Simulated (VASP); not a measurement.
# Mn5Ge3: structure and properties in VASP, part 3 of 3

How well does r2SCAN + rVV10 reproduce what experiment finds for Mn5Ge3? The cell is relaxed first, and properties follow on it. The start is a computed cell from the Materials Project.

VASP 6.6.1; r2SCAN with rVV10, spin-polarised from a ferromagnetic start; plane waves and PAW (Mn_pv, Ge_d).

Still holding for the runs below: The magnetic state follows from one typed start and may not be the lowest. The k-mesh is coarse for a metal.

So far. Step 14 (Volume scan with r2SCAN + rVV10 (run 7)): The pressure falls from -3.59 to -4.95 GPa. The parabola predicted -4.72 GPa, +0.23 GPa off.

## 15. Comparing the runs

Times are for 8 MPI ranks of Intel Xeon 6975P-C (Granite Rapids), shared host. Results by setting:

```
no.  volume scale  energy above the lowest point (meV/atom)  pressure (GPa)     time  memory (GiB)
  1          0.94                                     24.99           8.409    3 min           3.8
  2          0.96                                     12.04           4.993  2.6 min           3.7
  3          0.98                                      3.88           2.262  3.2 min           4.0
  4             1                                      0.03        -0.06451  3.2 min           4.0
  5          1.02                                         0          -2.055  3.2 min           4.1
  6          1.04                                      3.06          -3.588  3.2 min           4.1
  7          1.06                                      8.62          -4.949  3.1 min           4.1
```

## 16. Fit for r2SCAN + rVV10

This step: Birch-Murnaghan fit, r2SCAN with rVV10; plane waves and PAW (VASP 6.6.1).

No new run; the numbers come from the runs before.

The fit is poor or the pressure derivative of its modulus unusual (most solids lie near 4 to 5), which can come from the mesh or from a state that changes along the scan.

This step gave:

```
pressure derivative of the bulk modulus : 7.013
r.m.s. error of the fit                 : 5.31e-5 eV/atom
minimum inside the sampled range        : yes
bulk modulus                            : 99.14 GPa
equilibrium volume of the fit           : 13.88 Å³/atom
```

Table of energy above the fitted minimum by volume:

```
volume (Å³/atom)  energy above the fitted minimum (eV/atom)
          12.913                                     0.0254
          13.188                                     0.0124
          13.463                                    0.00426
          13.738                                     4.0e-4
          14.012                                     3.8e-4
          14.287                                    0.00344
          14.562                                    0.00900
```

The fitted volume lies +1.06 % from the relaxed one. The atoms bear forces along the scan, since they were held; freeing them would lower the modulus.

## 17. Bands along the symmetry lines (r2SCAN + rVV10), changed input

This step: r2SCAN with rVV10, spin-polarised from a ferromagnetic start; plane waves and PAW (Mn_pv, Ge_d) (VASP 6.6.1).

This run is made with a changed input; what comes of it follows.

Contents of INCAR:

```
SYSTEM = Mn5Ge3
PREC = Accurate
ENCUT = 410
EDIFF = 1E-06
NELM = 79
ISMEAR = -5
SIGMA = 0.2
LREAL = .FALSE.
ALGO = Normal
METAGGA = R2SCAN
LUSE_VDW = .TRUE.
IVDW_NL = 2
BPARAM = 11.95
CPARAM = 0.0093
LASPH = .TRUE.
NBANDS = 178
ISPIN = 2
MAGMOM = 3.491 3.491 3.491 3.491 2.748 3.491 2.748 3.491 2.748 2.748 -0.225 -0.225 -0.225 -0.225 -0.225 -0.225
LMAXMIX = 4
LORBIT = 11
LWAVE = .FALSE.
LCHARG = .FALSE.
KPAR = 4
NCORE = 2
```

Contents of POSCAR:

```
Mn5Ge3
1.0
    7.1499861161      0.0000000000      0.0000000000
   -3.5749930580      6.1920696132      0.0000000000
    0.0000000000      0.0000000000      4.9646841943
Mn Ge
10 6
Direct
    0.2417158523      0.2417158523      0.7500000000
    0.0000000000      0.7582841377      0.7500000000
    0.7582841377      0.0000000000      0.7500000000
    0.2417158523      0.0000000000      0.2500000000
    0.3333333300      0.6666666700      0.0000000000
    0.7582841377      0.7582841377      0.2500000000
    0.6666666700      0.3333333300      0.0000000000
    0.0000000000      0.2417158523      0.2500000000
    0.3333333300      0.6666666700      0.5000000000
    0.6666666700      0.3333333300      0.5000000000
    0.6052136871      0.0000000000      0.2500000000
    0.6052136871      0.6052136871      0.7500000000
    0.0000000000      0.6052136871      0.2500000000
    0.0000000000      0.3947863129      0.7500000000
    0.3947863129      0.3947863129      0.2500000000
    0.3947863129      0.0000000000      0.7500000000
```

Contents of KPOINTS:

```
Automatic mesh
0
Gamma
2 1 1
0 0 0
```

Contents of KPOINTS_OPT:

```
Line mode
12
Line-mode
Reciprocal
  0.00000000   0.00000000   0.00000000 GAMMA
  0.50000000   0.00000000   0.00000000 M

  0.50000000   0.00000000   0.00000000 M
  0.33333333   0.33333333   0.00000000 K

  0.33333333   0.33333333   0.00000000 K
  0.00000000   0.00000000   0.00000000 GAMMA

  0.00000000   0.00000000   0.00000000 GAMMA
  0.00000000   0.00000000   0.50000000 A

  0.00000000   0.00000000   0.50000000 A
  0.50000000   0.00000000   0.50000000 L

  0.50000000   0.00000000   0.50000000 L
  0.33333333   0.33333333   0.50000000 H

  0.33333333   0.33333333   0.50000000 H
  0.00000000   0.00000000   0.50000000 A

  0.50000000   0.00000000   0.50000000 L
  0.50000000   0.00000000   0.00000000 M

  0.33333333   0.33333333   0.00000000 K
  0.33333333   0.33333333   0.50000000 H
```

PAW data sets: Mn_pv and Ge_d (PBE family, release 64).

Run with:

```
> mpirun -np 8 vasp_std
```

It took 6.6 s on 8 MPI ranks of Intel Xeon 6975P-C (Granite Rapids), shared host.

The input was rejected at the start.

VASP's message: “IBZKPT: tetrahedron method fails for NKPT<4. NKPT = 2”. No number of this run is used.

The fault in the input: tetrahedra on too few k points (ISMEAR = -5 and k-mesh = [2, 1, 1]). Use more k-points.

## 18. What came out

| Item | Value |
| --- | --- |
| relaxed volume | 13.74 Å³/atom |
| relaxed conventional cell a, b, c | 7.150, 7.150, 4.965 Å; angles 90.0, 90.0, 120.0° |
| space group after relaxing, within 0.02 Å | P6_3/mcm (No. 193) |
| moment of the cell (5×5×6 mesh) | 30.2 μB |
| largest site moment (5×5×6 mesh) | 3.48 μB on Mn1 |
| band gap | none, a metal |
| DOS at the Fermi level | 7.77 states/eV/cell |
| largest field gradient Vzz | 82.15 V/Å² on Ge11 |
| bulk modulus from the fit | 99.1 GPa |
| volume from the fit | 13.9 Å³/atom |

**Reading.** With r2SCAN + rVV10, Mn5Ge3 relaxes to 13.74 Å³/atom in space group P6_3/mcm, comes out as a metal, keeps moments of up to 3.48 μB (5×5×6 mesh) and has a bulk modulus of 99.1 GPa at fixed shape and positions, an upper bound. Band structure (r2SCAN + rVV10), spin up: Of the bands kept, 5 cross the Fermi level on this path. Band structure (r2SCAN + rVV10), spin down: Of the bands kept, 3 cross the Fermi level on this path. Spin-orbit coupling is left out; it would split some degenerate bands. The k-sampling is coarse for a metal, so the Fermi level, moments, pressures and the shape of the cell carry errors. Only the typed magnetic starts were tried, so the magnetic ground state may differ and with it the other results. No search among competing phases was made, and a listed structure need not be the one stable at ambient conditions. All values are for a static lattice at zero temperature.

Comparison with the measured values:

| quantity | measured | r2SCAN with rVV10 |
| --- | --- | --- |
| lattice constant a (Å) | 7.19883 | 7.150 (-0.7 %) |
| lattice constant c (Å) | 5.05576 | 4.965 (-1.8 %) |

Measured values from arxiv:2408.00363 (2024).

**Verdict.** The lattice constant a is off by -0.7 %. The lattice constant c is off by -1.8 %. The magnetic state of these runs (an ordered one) need not be that of the sample, so the match is not graded. Zero-point motion and thermal expansion are not in the computed lattice constants.

[Lines on the potential files, build, host, timing and source positions are cut from VASP's logs without a mark.]

[Logs are printed without paths, hosts, clocks, repeated set-up lines and the standing remarks that a program may print on its own settings, such as how far it seeks lower states.]

[Hosts, paths, dates, database ids (printed as entryN), source tags and the programs' standing remarks are cut or masked in the printed files.]

[A measured line is paired with the nearest computed mode of its activity, which favours agreement.]

[In band tables of VASP the shares of atoms and orbitals are scaled to a sum of 1 inside the atoms' spheres.]
